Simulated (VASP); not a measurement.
# CsK3 (Pm-3m) in VASP: notebook

The runs below take CsK3 through single point, with PBEsol+D3(BJ).

Everything below comes from runs of VASP 6.6.1. Logs are shortened: lines on timing, memory, paths and dates and some standing lists are left out, and cuts for length are marked.

### Step 1. The cell of the first run

Symmetry: Pm-3m, No. 221, cubic system. Conventional cell: a = 7.034 Å, b = 7.034 Å, c = 7.034 Å, α = 90.00°, β = 90.00°, γ = 90.00°.

### Step 2. Single point, PBEsol+D3(BJ)

Contents of INCAR:

```
ALGO = Normal ; EDIFF = 1E-6
ENCUT = 500 ; GGA = PS
GGA_COMPAT = F ; ISIF = 2
ISMEAR = 1 ; IVDW = 12
LASPH = T ; LCHARG = T
LELF = T ; LREAL = F
LVHAR = T ; LWAVE = F
NBANDS = 26 ; NELM = 120
PREC = Accurate ; SIGMA = 0.1
```

Contents of KPOINTS:

```
k-points
0
Gamma
  4 4 4
```

Contents of POSCAR:

```
CsK3
1.0
    7.0342939400      0.0000000000      0.0000000000
    0.0000000000      7.0342939400      0.0000000000
    0.0000000000      0.0000000000      7.0342939400
K Cs
3 1
Direct
    0.0000000000      0.5000000000      0.5000000000
    0.5000000000      0.0000000000      0.5000000000
    0.5000000000      0.5000000000      0.0000000000
    0.0000000000      0.0000000000      0.0000000000
```

Potentials or basis: VASP PAW PBE potentials, release 64 (K_sv, Cs_sv).

On the command line:

```bash
cat potpaw_PBE.64/K_sv/POTCAR potpaw_PBE.64/Cs_sv/POTCAR > POTCAR
mpirun -np 1 vasp_std > vasp.out
```

OUTCAR:

```text
EDIFF = 1E-6
   ENCUT = 500
   GGA = PS
   ISIF = 2
   ISMEAR = 1
   IVDW = 12
   LASPH = T
   LREAL = F
   NELM = 120
   PREC = Accurate
 IVDW          = 12

 ion  position               nearest neighbor table
   1  0.000  0.500  0.500-
   2  0.500  0.000  0.500-
   3  0.500  0.500  0.000-
   4  0.000  0.000  0.000-

  LATTYP: Found a simple cubic cell.
 ALAT       =     7.0342939400

  Lattice vectors:

 A1 = (   7.0342939400,   0.0000000000,   0.0000000000)
 A2 = (   0.0000000000,   7.0342939400,   0.0000000000)
 A3 = (   0.0000000000,   0.0000000000,   7.0342939400)

Analysis of symmetry for initial positions (statically):
=====================================================================
 Subroutine PRICEL returns:
 Original cell was already a primitive cell.

 Routine SETGRP: Setting up the symmetry group for a
 simple cubic supercell.

 Subroutine GETGRP returns: Found 48 space group operations
 (whereof 48 operations were pure point group operations)
 out of a pool of 48 trial point group operations.

The static configuration has the point symmetry O_h .

Analysis of symmetry for dynamics (positions and initial velocities):
=====================================================================
 Subroutine PRICEL returns:
 Original cell was already a primitive cell.

 Routine SETGRP: Setting up the symmetry group for a
 simple cubic supercell.

 Subroutine GETGRP returns: Found 48 space group operations
 (whereof 48 operations were pure point group operations)
 out of a pool of 48 trial point group operations.

The dynamic configuration has the point symmetry O_h .

 Subroutine INISYM returns: Found 48 space group operations
 (whereof 48 operations are pure point group operations),
 and found     1 'primitive' translations

----------------------------------------------------------------------------------------

                                     Primitive cell

  volume of cell :     348.0659

  direct lattice vectors                    reciprocal lattice vectors
     7.034293940  0.000000000  0.000000000     0.142160679  0.000000000  0.000000000
     0.000000000  7.034293940  0.000000000     0.000000000  0.142160679  0.000000000
     0.000000000  0.000000000  7.034293940     0.000000000  0.000000000  0.142160679

  length of vectors
     7.034293940  7.034293940  7.034293940     0.142160679  0.142160679  0.142160679

  position of ions in fractional coordinates (direct lattice)
     0.000000000  0.500000000  0.500000000
     0.500000000  0.000000000  0.500000000
     0.500000000  0.500000000  0.000000000
     0.000000000  0.000000000  0.000000000

  ion indices of the primitive-cell ions
   primitive index   ion index
                 1           1
                 2           2
                 3           3
                 4           4

----------------------------------------------------------------------------------------

 KPOINTS: k-points

Automatic generation of k-mesh.
 Grid dimensions read from file:
 generate k-points for:    4    4    4

 Generating k-lattice:

  Cartesian coordinates                     Fractional coordinates (reciprocal lattice)
     0.035540170  0.000000000  0.000000000     0.250000000  0.000000000  0.000000000
     0.000000000  0.035540170  0.000000000     0.000000000  0.250000000  0.000000000
     0.000000000  0.000000000  0.035540170     0.000000000  0.000000000  0.250000000

  Length of vectors
     0.035540170  0.035540170  0.035540170

  Shift w.r.t. Gamma in fractional coordinates (k-lattice)
     0.000000000  0.000000000  0.000000000

 Subroutine IBZKPT returns following result:
 ===========================================

 Found     10 irreducible k-points:

 Following reciprocal coordinates:
            Coordinates               Weight
  0.000000  0.000000  0.000000      1.000000
  0.250000  0.000000  0.000000      6.000000
  0.500000  0.000000  0.000000      3.000000
  0.250000  0.250000  0.000000     12.000000
  0.500000  0.250000  0.000000     12.000000
  0.500000  0.500000  0.000000      3.000000
  0.250000  0.250000  0.250000      8.000000
  0.500000  0.250000  0.250000     12.000000
  0.500000  0.500000  0.250000      6.000000
  0.500000  0.500000  0.500000      1.000000
   k-points           NKPTS =     10   k-points in BZ     NKDIM =     10   number of bands    NBANDS=     26
   number of dos      NEDOS =    301   number of ions     NIONS =      4
   total plane-waves  NPLWV = 157464
   dimension x,y,z NGX =    54 NGY =   54 NGZ =   54
   dimension x,y,z NGXF=   108 NGYF=  108 NGZF=  108
   ions per type =               3   1
   NGX,Y,Z   is equivalent  to a cutoff of  12.76, 12.76, 12.76 a.u.
   NGXF,Y,Z  is equivalent  to a cutoff of  25.52, 25.52, 25.52 a.u.
 SYSTEM =  unknown system
   PREC   = accura    normal or accurate (medium, high low for compatibility)
   ISTART =      0    job   : 0-new  1-cont  2-samecut
   ICHARG =      2    charge: 1-file 2-atom 10-const
   ISPIN  =      1    spin polarized calculation?
   LNONCOLLINEAR =      F non collinear calculations
   LSORBIT =      F    spin-orbit coupling
   LASPH  =      T    aspherical Exc in radial PAW
   ENCUT  =  500.0 eV  36.75 Ry    6.06 a.u.  12.83 12.83 12.83*2*pi/ulx,y,z
   NELM   =    120;   NELMIN=  2; NELMDL= -5     # of ELM steps
   EDIFF  = 0.1E-05   stopping-criterion for ELM
   LREAL  =      F    real-space projection
[... 7 lines left out ...]
   TEBEG  =    0.0;   TEEND  =   0.0 temperature during run
   PSTRESS=    0.0 pullay stress
   NELECT =      36.0000    total number of electrons
   NUPDOWN=      -1.0000    fix difference up-down
   EMIN   =  10.00;   EMAX   =-10.00  energy-range for DOS
   EFERMI =   0.00;   METHOD = LEGACY
   ISMEAR =     1;   SIGMA  =   0.10  broadening in eV -4-tet -1-fermi 0-gaus
   EFERMI_NEDOS =   21; number of points for ismear=-14 and -15
   IALGO  =     38    algorithm
   IMIX   =      4    mixing-type and parameters
     AMIX     =   0.40;   BMIX     =  1.00
     AMIX_MAG =   1.60;   BMIX_MAG =  1.00
  volume/ion in A,a.u.               =      87.02       587.22
  Fermi-wavevector in a.u.,A,eV,Ry     =   0.768461  1.452181  8.034679  0.590532
  Thomas-Fermi vector in A             =   1.869239
   LORBIT       =      0    0 simple, 1 ext, 2 COOP (PROOUT), +10 PAW based schemes
   GGA     = PS    functional components
   LHFCALC =     F    Hartree Fock is set to
   AEXX    =    0.0000 exact exchange contribution
   IVDW    =    12    specifies the selected vdW correction
   LEPSILON=     F    determine dielectric tensor
   LRPA    =     F    only Hartree local field effects (RPA)
 non-spin polarized calculation
 Methfessel and Paxton  Order N= 1 SIGMA  =   0.10
  energy-cutoff  :      500.00
  volume of cell :      348.07
 maximum number of plane-waves:      8862
 NGX is ok and might be reduce to    54
   NGX = 25   NGY = 25   NGZ = 25

 number of electron      35.9999996 magnetization

 Free energy of the ion-electron system (eV)
  ---------------------------------------------------
  ext. energy  EPLUGINS =         0.00000000
  ---------------------------------------------------
  free energy    TOTEN  =        -4.23879382 eV

  energy without entropy =       -4.23174007  energy(sigma->0) =       -4.23644257

 E-fermi :  -0.0535     XC(G=0):  -5.5386

 val. band max:       -0.0584227933   @ k =   0.5000   0.5000   0.2500
 cond. band min:      -0.0283247343   @ k =   0.2500   0.2500   0.0000
 fundamental gap:      0.0300980590
 Fermi energy:        -0.0535219224

 k-point     1 :       0.0000    0.0000    0.0000
  band No.  band energies     occupation
      1     -32.1711      2.00000
      2     -32.1695      2.00000
      3     -32.1695      2.00000
      4     -23.7474      2.00000
      5     -15.7215      2.00000
      6     -15.7215      2.00000
[... 18 lines left out ...]
     25       1.7772     -0.00000
     26       1.7772     -0.00000

 k-point     2 :       0.2500    0.0000    0.0000
  band No.  band energies     occupation
      1     -32.1709      2.00000
      2     -32.1697      2.00000
      3     -32.1695      2.00000
      4     -23.7474      2.00000
      5     -15.7197      2.00000
      6     -15.7197      2.00000
[... 18 lines left out ...]
     25       1.9145     -0.00000
     26       2.0807      0.00000

 k-point     3 :       0.5000    0.0000    0.0000
  band No.  band energies     occupation
      1     -32.1706      2.00000
      2     -32.1700      2.00000
      3     -32.1695      2.00000
      4     -23.7474      2.00000
      5     -15.7170      2.00000
      6     -15.7170      2.00000
[... 18 lines left out ...]
     25       2.1477      0.00000
     26       2.3181      0.00000

 k-point     4 :       0.2500    0.2500    0.0000
  band No.  band energies     occupation
      1     -32.1707      2.00000
      2     -32.1698      2.00000
      3     -32.1696      2.00000
      4     -23.7474      2.00000
      5     -15.7209      2.00000
      6     -15.7178      2.00000
[... 18 lines left out ...]
     25       2.0786      0.00000
     26       2.1811      0.00000

 k-point     5 :       0.5000    0.2500    0.0000
  band No.  band energies     occupation
      1     -32.1704      2.00000
      2     -32.1700      2.00000
      3     -32.1697      2.00000
      4     -23.7473      2.00000
      5     -15.7207      2.00000
      6     -15.7158      2.00000
[... 18 lines left out ...]
     25       2.2935      0.00000
     26       2.3160      0.00000

 k-point     6 :       0.5000    0.5000    0.0000
  band No.  band energies     occupation
      1     -32.1700      2.00000
      2     -32.1700      2.00000
      3     -32.1700      2.00000
      4     -23.7473      2.00000
      5     -15.7237      2.00000
      6     -15.7133      2.00000
[... 18 lines left out ...]
     25       2.0866      0.00000
     26       2.3670      0.00000

 k-point     7 :       0.2500    0.2500    0.2500
  band No.  band energies     occupation
      1     -32.1706      2.00000
      2     -32.1698      2.00000
      3     -32.1698      2.00000
      4     -23.7473      2.00000
      5     -15.7221      2.00000
      6     -15.7186      2.00000
[... 18 lines left out ...]
     25       2.2213      0.00000
     26       2.2213      0.00000

 k-point     8 :       0.5000    0.2500    0.2500
  band No.  band energies     occupation
      1     -32.1703      2.00000
      2     -32.1700      2.00000
      3     -32.1698      2.00000
      4     -23.7473      2.00000
      5     -15.7211      2.00000
      6     -15.7202      2.00000
[... 18 lines left out ...]
     25       2.3857      0.00000
     26       2.4765      0.00000

 k-point     9 :       0.5000    0.5000    0.2500
  band No.  band energies     occupation
      1     -32.1700      2.00000
      2     -32.1700      2.00000
      3     -32.1700      2.00000
      4     -23.7473      2.00000
      5     -15.7238      2.00000
      6     -15.7207      2.00000
[... 18 lines left out ...]
     25       2.7227      0.00000
     26       2.9457      0.00000

 k-point    10 :       0.5000    0.5000    0.5000
  band No.  band energies     occupation
      1     -32.1700      2.00000
      2     -32.1700      2.00000
      3     -32.1700      2.00000
      4     -23.7473      2.00000
      5     -15.7239      2.00000
      6     -15.7239      2.00000
[... 18 lines left out ...]
     25       2.8910      0.00000
     26       2.8910      0.00000

------------------------ aborting loop because EDIFF is reached ----------------------------------------

 Edisp (eV)   -0.46229

 E8    (eV) :    -0.3533

  FORCE on cell =-STRESS in cart. coord.  units (eV):
  Direction    XX          YY          ZZ          XY          YZ          ZX
  --------------------------------------------------------------------------------------
  -------------------------------------------------------------------------------------
  Total      -0.94147    -0.94147    -0.94147     0.00000     0.00000    -0.00000
  in kB      -4.33367    -4.33367    -4.33367     0.00000     0.00000    -0.00000
  external pressure =       -4.33 kB  Pullay stress =        0.00 kB

 VOLUME and BASIS-vectors are now :
 -----------------------------------------------------------------------------
  energy-cutoff  :      500.00
  volume of cell :      348.07
      direct lattice vectors                 reciprocal lattice vectors
     7.034293940  0.000000000  0.000000000     0.142160679  0.000000000  0.000000000
     0.000000000  7.034293940  0.000000000     0.000000000  0.142160679  0.000000000
     0.000000000  0.000000000  7.034293940     0.000000000  0.000000000  0.142160679

 POSITION                                       TOTAL-FORCE (eV/Angst)
 -----------------------------------------------------------------------------------
      0.00000      3.51715      3.51715         0.000000      0.000000      0.000000
      3.51715      0.00000      3.51715         0.000000      0.000000      0.000000
      3.51715      3.51715      0.00000         0.000000      0.000000      0.000000
      0.00000      0.00000      0.00000         0.000000      0.000000      0.000000
 -----------------------------------------------------------------------------------
    total drift:                                0.000000      0.000000      0.000000

  FREE ENERGIE OF THE ION-ELECTRON SYSTEM (eV)
  ---------------------------------------------------
  free  energy   TOTEN  =        -4.7010865085 eV

  energy  without entropy=       -4.6940327619  energy(sigma->0) =       -4.69873526
```

It took 1.8 min on 1 thread of Intel Xeon Platinum 8175M at 2.50GHz (Skylake/Cascade Lake), shared host; peak memory 0.42 GiB.

What came out:

```yaml
Free_energy: -4.7011 eV
Pressure: -0.4 GPa
Band_gap_on_the_k_mesh: zero (bands 18 and 19 overlap by 0.76 eV)
Dispersion_energy_per_atom: -0.116 eV
```

Caveat: the PAW data sets were made with another functional, which shifts forces and pressure a little; spin-orbit coupling is left out, which moves the levels of the heavy elements.

### Step 3. Single point, PBEsol+D3(BJ)

Contents of INCAR:

```
SYSTEM = CsK3
PREC = Accurate
ENCUT = 500
EDIFF = 1E-6
ISMEAR = 1
SIGMA = 0.1
LREAL = .False.
LASPH = .True.
NELM = 120
ALGO = Normal
ISIF = 2
LWAVE = .False.
LCHARG = .True.
GGA = PS
IVDW = 12
LELF = .True.
LVHAR = .True.
NBANDS = 26
GGA_COMPAT = .False.
```

Contents of KPOINTS:

```
Automatic mesh
0
Gamma
  4 4 4
  0 0 0
```

POSCAR is that of step 2.

Potentials or basis: VASP PAW PBE potentials, release 64 (K_sv, Cs_sv).

On the command line:

```bash
cat potpaw_PBE.64/K_sv/POTCAR potpaw_PBE.64/Cs_sv/POTCAR > POTCAR
mpirun -np 1 vasp_std > vasp.out
```

It took 1.8 min on 1 thread of Intel Xeon Platinum 8175M at 2.50GHz (Skylake/Cascade Lake), shared host; peak memory 0.42 GiB.

Results (log left out):

| Quantity | Value |
| --- | --- |
| Free energy | -4.7011 eV |
| Pressure | -0.4 GPa |
| Band gap on the k mesh | zero (bands 18 and 19 overlap by 0.76 eV) |
| Dispersion energy per atom | -0.116 eV |

Levels at points of the mesh, in eV from the Fermi level:
```
           k point  band 14  band 15  band 16  band 17  band 18  band 19  band 20  band 21  band 22  band 23
(0.00, 0.00, 0.00)   -10.49   -10.49   -10.49    -1.97     0.50     0.50     1.07     1.32     1.32     1.32
(0.50, 0.00, 0.00)   -10.49   -10.49   -10.49    -1.11    -1.08     0.91     1.23     1.23     1.49     1.80
(0.50, 0.50, 0.00)   -10.49   -10.49   -10.49    -0.48    -0.26    -0.26    -0.24     1.55     1.55     1.96
(0.50, 0.50, 0.50)   -10.49   -10.49   -10.49     0.03     0.03     0.03     0.45     0.62     0.65     0.65
```

Caveat: the PAW data sets were made with another functional, which shifts forces and pressure a little; spin-orbit coupling is left out, which moves the levels of the heavy elements.
